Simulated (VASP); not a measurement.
# CsAs (Pmma) in VASP: a series of runs

Runs on CsAs. Level: PBE. Tasks: single point.

Program: VASP 6.6.1. These are calculated values, not measurements. Logs are shortened: lines on timing, memory, paths and dates and some standing lists are left out, and cuts for length are marked.

## Step 1: The cell of the first run

The structure is orthorhombic, space group Pmma (No. 51). The conventional cell has a = 4.708 Å, b = 5.630 Å, c = 7.776 Å, α = 90.00°, β = 90.00°, γ = 90.00°. Cs (site symmetry mm2) has 6 As at 3.81 to 3.90 Å as nearest neighbours. As (site symmetry mm2) has 2 As at 2.89 Å as nearest neighbours.

The cell comes from a database or a generator and needn't be the stable form of this composition.

## Step 2: Single point, PBE (K replaced by Cs, lengths x 1.076, strained and moved within the space group)

Input file INCAR:

```
SYSTEM = CsAs
PREC = Accurate
ENCUT = 520
EDIFF = 1E-6
ISMEAR = 0
SIGMA = 0.1
LREAL = .False.
LASPH = .True.
NELM = 100
ALGO = Normal
ISIF = 2
LWAVE = .False.
LCHARG = .False.
GGA = PE
NBANDS = 22
```

Input file KPOINTS:

```
Automatic mesh
0
Gamma
  10 8 6
  0 0 0
```

Input file POSCAR:

```
CsAs
1.0
    4.7078150794      0.0000000000      0.0000000000
    0.0000000000      5.6295173581      0.0000000000
    0.0000000000      0.0000000000      7.7762252983
Cs As
2 2
Direct
    0.7500000000      0.0000000000      0.7602030000
    0.2500000000      0.0000000000      0.2397970000
    0.2500000000      0.5000000000      0.8923620000
    0.7500000000      0.5000000000      0.1076380000
```

Potentials or basis: VASP PAW PBE potentials, release 64 (Cs_sv, As).

Run with:

```console
> cat potpaw_PBE.64/Cs_sv/POTCAR potpaw_PBE.64/As/POTCAR > POTCAR
> mpirun -np 1 vasp_std > vasp.out
```

OUTCAR:

```text
SYSTEM = CsAs
   PREC = Accurate
   ENCUT = 520
   EDIFF = 1E-6
   ISMEAR = 0
   LREAL = .False.
   LASPH = .True.
   NELM = 100
   ISIF = 2
   GGA = PE

 ion  position               nearest neighbor table
   1  0.750  0.000  0.760-
   2  0.250  0.000  0.240-
   3  0.250  0.500  0.892-   4 2.89   4 2.89
   4  0.750  0.500  0.108-   3 2.89   3 2.89

  LATTYP: Found a simple orthorhombic cell.
 ALAT       =     4.7078150794
 B/A-ratio  =     1.1957813260
 C/A-ratio  =     1.6517694869

  Lattice vectors:

 A1 = (   4.7078150794,   0.0000000000,   0.0000000000)
 A2 = (   0.0000000000,   5.6295173581,   0.0000000000)
 A3 = (   0.0000000000,   0.0000000000,   7.7762252983)

Analysis of symmetry for initial positions (statically):
=====================================================================
 Subroutine PRICEL returns:
 Original cell was already a primitive cell.

 Routine SETGRP: Setting up the symmetry group for a
 simple orthorhombic supercell.

 Subroutine GETGRP returns: Found  8 space group operations
 (whereof  4 operations were pure point group operations)
 out of a pool of  8 trial point group operations.

The static configuration has the point symmetry C_2h.
 The point group associated with its full space group is D_2h.

Analysis of symmetry for dynamics (positions and initial velocities):
=====================================================================
 Subroutine PRICEL returns:
 Original cell was already a primitive cell.

 Routine SETGRP: Setting up the symmetry group for a
 simple orthorhombic supercell.

 Subroutine GETGRP returns: Found  8 space group operations
 (whereof  4 operations were pure point group operations)
 out of a pool of  8 trial point group operations.

The dynamic configuration has the point symmetry C_2h.
 The point group associated with its full space group is D_2h.

 Subroutine INISYM returns: Found  8 space group operations
 (whereof  4 operations are pure point group operations),
 and found     1 'primitive' translations

----------------------------------------------------------------------------------------

                                     Primitive cell

  volume of cell :     206.0912

  direct lattice vectors                    reciprocal lattice vectors
     4.707815079  0.000000000  0.000000000     0.212412761  0.000000000  0.000000000
     0.000000000  5.629517358  0.000000000     0.000000000  0.177635122  0.000000000
     0.000000000  0.000000000  7.776225298     0.000000000  0.000000000  0.128597097

  length of vectors
     4.707815079  5.629517358  7.776225298     0.212412761  0.177635122  0.128597097

  position of ions in fractional coordinates (direct lattice)
     0.750000000  0.000000000  0.760203000
     0.250000000  0.000000000  0.239797000
     0.250000000  0.500000000  0.892362000
     0.750000000  0.500000000  0.107638000

  ion indices of the primitive-cell ions
   primitive index   ion index
                 1           1
                 2           2
                 3           3
                 4           4

----------------------------------------------------------------------------------------

 KPOINTS: Automatic mesh

Automatic generation of k-mesh.
 Grid dimensions read from file:
 generate k-points for:   10    8    6

 Generating k-lattice:

  Cartesian coordinates                     Fractional coordinates (reciprocal lattice)
     0.021241276  0.000000000  0.000000000     0.100000000  0.000000000  0.000000000
     0.000000000  0.022204390  0.000000000     0.000000000  0.125000000  0.000000000
     0.000000000  0.000000000  0.021432850     0.000000000  0.000000000  0.166666667

  Length of vectors
     0.021241276  0.022204390  0.021432850

  Shift w.r.t. Gamma in fractional coordinates (k-lattice)
     0.000000000  0.000000000  0.000000000

 Subroutine IBZKPT returns following result:
 ===========================================

 Found    120 irreducible k-points:

 Following reciprocal coordinates:
            Coordinates               Weight
  0.000000  0.000000  0.000000      1.000000
  0.100000  0.000000  0.000000      2.000000
  0.200000  0.000000  0.000000      2.000000
  0.300000  0.000000  0.000000      2.000000
  0.400000  0.000000  0.000000      2.000000
  0.500000  0.000000  0.000000      1.000000
[... 16 lines left out ...]
  0.400000  0.375000  0.000000      4.000000
  0.500000  0.375000  0.000000      2.000000
 [... further k-points ...]
   k-points           NKPTS =    120   k-points in BZ     NKDIM =    120   number of bands    NBANDS=     22
   number of dos      NEDOS =    301   number of ions     NIONS =      4
   total plane-waves  NPLWV =  90720
   dimension x,y,z NGX =    36 NGY =   42 NGZ =   60
   dimension x,y,z NGXF=    72 NGYF=   84 NGZF=  120
   ions per type =               2   2
   NGX,Y,Z   is equivalent  to a cutoff of  12.71, 12.40, 12.83 a.u.
   NGXF,Y,Z  is equivalent  to a cutoff of  25.43, 24.81, 25.65 a.u.
 SYSTEM =  CsAs
   PREC   = accura    normal or accurate (medium, high low for compatibility)
   ISTART =      0    job   : 0-new  1-cont  2-samecut
   ICHARG =      2    charge: 1-file 2-atom 10-const
   ISPIN  =      1    spin polarized calculation?
   LNONCOLLINEAR =      F non collinear calculations
   LSORBIT =      F    spin-orbit coupling
   LASPH  =      T    aspherical Exc in radial PAW
   ENCUT  =  520.0 eV  38.22 Ry    6.18 a.u.   8.75 10.47 14.46*2*pi/ulx,y,z
   NELM   =    100;   NELMIN=  2; NELMDL= -5     # of ELM steps
   EDIFF  = 0.1E-05   stopping-criterion for ELM
   LREAL  =      F    real-space projection
   EDIFFG = 0.1E-04   stopping-criterion for IOM
   NSW    =      0    number of steps for IOM
   IBRION =     -1    ionic relax: 0-MD 1-quasi-New 2-CG
   NFREE  =      0    steps in history (QN), initial steepest desc. (CG)
   ISIF   =      2    stress and relaxation
   ISYM   =      2    0-nonsym 1-usesym 2-fastsym
   POTIM  = 0.5000    time-step for ionic-motion
   TEBEG  =    0.0;   TEEND  =   0.0 temperature during run
   PSTRESS=    0.0 pullay stress
   NELECT =      28.0000    total number of electrons
   NUPDOWN=      -1.0000    fix difference up-down
   EMIN   =  10.00;   EMAX   =-10.00  energy-range for DOS
   EFERMI =   0.00;   METHOD = LEGACY
   ISMEAR =     0;   SIGMA  =   0.10  broadening in eV -4-tet -1-fermi 0-gaus
   EFERMI_NEDOS =   21; number of points for ismear=-14 and -15
   IALGO  =     38    algorithm
   IMIX   =      4    mixing-type and parameters
     AMIX     =   0.40;   BMIX     =  1.00
     AMIX_MAG =   1.60;   BMIX_MAG =  1.00
  volume/ion in A,a.u.               =      51.52       347.69
  Fermi-wavevector in a.u.,A,eV,Ry     =   0.841604  1.590401  9.636966  0.708297
  Thomas-Fermi vector in A             =   1.956175
   LORBIT       =      0    0 simple, 1 ext, 2 COOP (PROOUT), +10 PAW based schemes
   GGA     = PE    functional components
   LHFCALC =     F    Hartree Fock is set to
   AEXX    =    0.0000 exact exchange contribution
   IVDW    =     0    specifies the selected vdW correction
   LEPSILON=     F    determine dielectric tensor
   LRPA    =     F    only Hartree local field effects (RPA)
 non-spin polarized calculation
 Gauss-broadening in eV      SIGMA  =   0.10
  energy-cutoff  :      520.00
  volume of cell :      206.09
 maximum number of plane-waves:      5588
 NGX is ok and might be reduce to    36
   NGX = 17   NGY = 21   NGZ = 29

 number of electron      27.9999999 magnetization

 Free energy of the ion-electron system (eV)
  ---------------------------------------------------
  ext. energy  EPLUGINS =         0.00000000
  ---------------------------------------------------
  free energy    TOTEN  =       -12.02904538 eV

  energy without entropy =      -12.01777606  energy(sigma->0) =      -12.02341072

 E-fermi :   1.2776     XC(G=0):  -6.9201

 val. band max:        1.2723872896   @ k =   0.1000   0.3750   0.5000
 cond. band min:       1.2813574759   @ k =   0.2000   0.1250   0.5000
 fundamental gap:      0.0089701863
 Fermi energy:         1.2775860345

 k-point     1 :       0.0000    0.0000    0.0000
  band No.  band energies     occupation
      1     -21.3504      2.00000
      2     -21.3011      2.00000
      3      -9.6468      2.00000
      4      -8.3794      2.00000
      5      -8.1724      2.00000
      6      -8.1130      2.00000
[... 14 lines left out ...]
     21       5.1768      0.00000
     22       5.7121      0.00000

 k-point     2 :       0.1000    0.0000    0.0000
  band No.  band energies     occupation
      1     -21.3477      2.00000
      2     -21.3008      2.00000
      3      -9.6075      2.00000
      4      -8.3694      2.00000
      5      -8.1709      2.00000
      6      -8.1644      2.00000
[... 14 lines left out ...]
     21       4.9600      0.00000
     22       5.9162      0.00000

 k-point     3 :       0.2000    0.0000    0.0000
  band No.  band energies     occupation
      1     -21.3403      2.00000
      2     -21.3003      2.00000
      3      -9.4940      2.00000
      4      -8.3448      2.00000
      5      -8.3175      2.00000
      6      -8.1422      2.00000
[... 14 lines left out ...]
     21       4.7237      0.00000
     22       5.9248      0.00000

 k-point     4 :       0.3000    0.0000    0.0000
  band No.  band energies     occupation
      1     -21.3300      2.00000
      2     -21.3009      2.00000
      3      -9.3204      2.00000
      4      -8.5041      2.00000
      5      -8.3194      2.00000
      6      -8.1117      2.00000
[... 14 lines left out ...]
     21       4.9176      0.00000
     22       5.6740      0.00000

 k-point     5 :       0.4000    0.0000    0.0000
  band No.  band energies     occupation
      1     -21.3192      2.00000
      2     -21.3039      2.00000
      3      -9.1124      2.00000
      4      -8.6995      2.00000
      5      -8.2917      2.00000
      6      -8.1641      2.00000
[... 14 lines left out ...]
     21       4.8569      0.00000
     22       5.5128      0.00000

 k-point     6 :       0.5000    0.0000    0.0000
  band No.  band energies     occupation
      1     -21.3100      2.00000
      2     -21.3100      2.00000
      3      -8.9004      2.00000
      4      -8.9004      2.00000
      5      -8.2388      2.00000
      6      -8.2388      2.00000
[... 14 lines left out ...]
     21       5.0690      0.00000
     22       5.0690      0.00000

 k-point     7 :       0.0000    0.1250    0.0000
  band No.  band energies     occupation
      1     -21.3500      2.00000
      2     -21.3009      2.00000
      3      -9.6695      2.00000
      4      -8.4397      2.00000
      5      -8.1109      2.00000
      6      -8.0780      2.00000
[... 324 lines left out ...]
      6      -8.1287      2.00000
[... 14 lines left out ...]
     21       5.5425      0.00000
     22       5.6855      0.00000

 k-point    21 :       0.2000    0.3750    0.0000
  band No.  band energies     occupation
      1     -21.3384      2.00000
      2     -21.2990      2.00000
      3      -9.5782      2.00000
      4      -8.4817      2.00000
      5      -8.2299      2.00000
      6      -8.1498      2.00000
[... 14 lines left out ...]
     21       5.5745      0.00000
     22       5.8351      0.00000

 k-point    22 :       0.3000    0.3750    0.0000
  band No.  band energies     occupation
      1     -21.3282      2.00000
      2     -21.2995      2.00000
      3      -9.3412      2.00000
      4      -8.4159      2.00000
      5      -8.3268      2.00000
      6      -8.1876      2.00000
[... 14 lines left out ...]
     21       5.3954      0.00000
     22       5.7353      0.00000

 k-point    23 :       0.4000    0.3750    0.0000
  band No.  band energies     occupation
      1     -21.3176      2.00000
      2     -21.3025      2.00000
      3      -9.0297      2.00000
      4      -8.4447      2.00000
      5      -8.3421      2.00000
      6      -8.2578      2.00000
[... 14 lines left out ...]
     21       5.3191      0.00000
     22       5.6425      0.00000

 k-point    24 :       0.5000    0.3750    0.0000
  band No.  band energies     occupation
      1     -21.3085      2.00000
      2     -21.3085      2.00000
      3      -8.6861      2.00000
      4      -8.6861      2.00000
      5      -8.2912      2.00000
      6      -8.2912      2.00000
[... 14 lines left out ...]
     21       5.3913      0.00000
     22       5.3913      0.00000

 [... further k-points ...]

------------------------ aborting loop because EDIFF is reached ----------------------------------------

  FORCE on cell =-STRESS in cart. coord.  units (eV):
  Direction    XX          YY          ZZ          XY          YZ          ZX
  --------------------------------------------------------------------------------------
  -------------------------------------------------------------------------------------
  Total       -4.4936113     -1.7123761     -2.4214442      0.0000000      0.0000000      0.0000000
  in kB      -34.9338696    -13.3122156    -18.8245953      0.0000000      0.0000000      0.0000000
  external PRESSURE =     -22.3568935 kB  Pullay stress =       0.0000000 kB

 VOLUME and BASIS-vectors are now :
 -----------------------------------------------------------------------------
  energy-cutoff  :      520.00
  volume of cell :      206.09
      direct lattice vectors                 reciprocal lattice vectors
     4.707815079  0.000000000  0.000000000     0.212412761  0.000000000  0.000000000
     0.000000000  5.629517358  0.000000000     0.000000000  0.177635122  0.000000000
     0.000000000  0.000000000  7.776225298     0.000000000  0.000000000  0.128597097

 POSITION                                       TOTAL-FORCE (eV/Angst)
 -----------------------------------------------------------------------------------
      3.53086      0.00000      5.91151        -0.000000      0.000000      0.143882
      1.17695      0.00000      1.86472        -0.000000     -0.000000     -0.143882
      1.17695      2.81476      6.93921         0.000000     -0.000000      1.267263
      3.53086      2.81476      0.83702        -0.000000     -0.000000     -1.267263
 -----------------------------------------------------------------------------------
    total drift:                                0.000000     -0.000000     -0.000000

  FREE ENERGIE OF THE ION-ELECTRON SYSTEM (eV)
  ---------------------------------------------------
  free  energy   TOTEN  =       -12.0290453797 eV

  energy  without entropy=      -12.0177760647  energy(sigma->0) =      -12.02341072
```

Run time: 9.7 min. Hardware: 1 thread of Intel Xeon Platinum 8375C at 2.90GHz (Ice Lake), shared host; peak memory 0.62 GiB.

Results:

- Free energy: -12.0290 eV
- Pressure: -2.2 GPa
- Largest force: 1.267 eV/Å
- Band gap on the k mesh: none (metal or under the smearing width)

Forces on the atoms (eV/Å):
```
Cs   0.000  0.000  0.144
Cs   0.000  0.000 -0.144
As   0.000  0.000  1.267
As   0.000  0.000 -1.267
```

Stress tensor (GPa, compression positive):
```
-3.49  0.00  0.00
 0.00 -1.33  0.00
 0.00  0.00 -1.88
```

Caveat: forces of over 1 eV/Å show positions far from the minimum, so gaps and moduli don't describe the material at rest. The run has no spin-orbit coupling, so splittings on Cs are missing.

## Step 3: Single point, PBE (K replaced by Cs, lengths x 1.076, strained and moved within the space group)

Input file INCAR:

```
SYSTEM = CsAs
PREC     = Accurate       ! precision mode
ENCUT    = 520            ! plane-wave cutoff, eV
EDIFF    = 1E-7           ! SCF threshold, eV
ISMEAR   = 0              ! smearing method
SIGMA    = 0.1            ! smearing width, eV
LREAL    = .FALSE.        ! projectors in reciprocal space
LASPH    = .TRUE.         ! aspherical terms in the spheres
NELM     = 100            ! most SCF steps
ALGO     = Normal         ! electronic algorithm
ISIF     = 2              ! what is computed and relaxed
LWAVE    = .FALSE.        ! write WAVECAR
LCHARG   = .TRUE.         ! write CHGCAR
GGA      = PE             ! functional
LELF     = .TRUE.         ! ELF
LVHAR    = .TRUE.       
NBANDS   = 22             ! bands
```

Input file KPOINTS:

```
Automatic mesh
0
G
  4 4 4
  0 0 0
```

POSCAR is that of step 2.

Potentials or basis: VASP PAW PBE potentials, release 64 (Cs_sv, As).

Run with:

```console
> cat potpaw_PBE.64/Cs_sv/POTCAR potpaw_PBE.64/As/POTCAR > POTCAR
> mpirun -np 1 vasp_std > vasp.out
```

Run time: 2.6 min. Hardware: 1 thread of Intel Xeon Platinum 8375C at 2.90GHz (Ice Lake), shared host; peak memory 0.34 GiB.

The run converged. Its results:

- Free energy: -12.0660 eV
- Pressure: -2.3 GPa
- Largest force: 1.280 eV/Å
- Band gap on the k mesh: none (metal or under the smearing width)

Forces in eV/Å, atoms in the order of the input:
```
Cs   0.000  0.000  0.156
Cs   0.000  0.000 -0.156
As   0.000  0.000  1.280
As   0.000  0.000 -1.280
```

Stress tensor (GPa, compression positive):
```
-3.66  0.00  0.00
 0.00 -1.28  0.00
 0.00  0.00 -1.93
```

Levels at points of the mesh, in eV from the Fermi level:
```csv
k point,band 12,band 13,band 14,band 15,band 16,band 17
"(0.00, 0.00, 0.00)",-1.44,-1.19,-0.38,0.68,0.99,2.08
"(0.50, 0.00, 0.00)",-2.29,-0.92,-0.92,1.21,1.21,2.98
"(0.00, 0.50, 0.00)",-2.09,-1.15,-0.35,0.09,1.65,1.97
"(0.50, 0.50, 0.00)",-2.16,-0.75,-0.75,1.60,1.60,2.83
"(0.00, 0.00, 0.50)",-1.44,-0.96,-0.76,0.66,1.76,2.05
"(0.50, 0.00, 0.50)",-2.36,-0.95,-0.95,1.52,1.52,2.33
"(0.00, 0.50, 0.50)",-1.93,-0.88,-0.37,-0.08,1.58,2.15
"(0.50, 0.50, 0.50)",-2.16,-0.77,-0.77,1.98,1.98,2.27
```

Caveat: forces of over 1 eV/Å show positions far from the minimum, so gaps and moduli don't describe the material at rest. Spin-orbit coupling is left out, which matters for the levels of Cs.
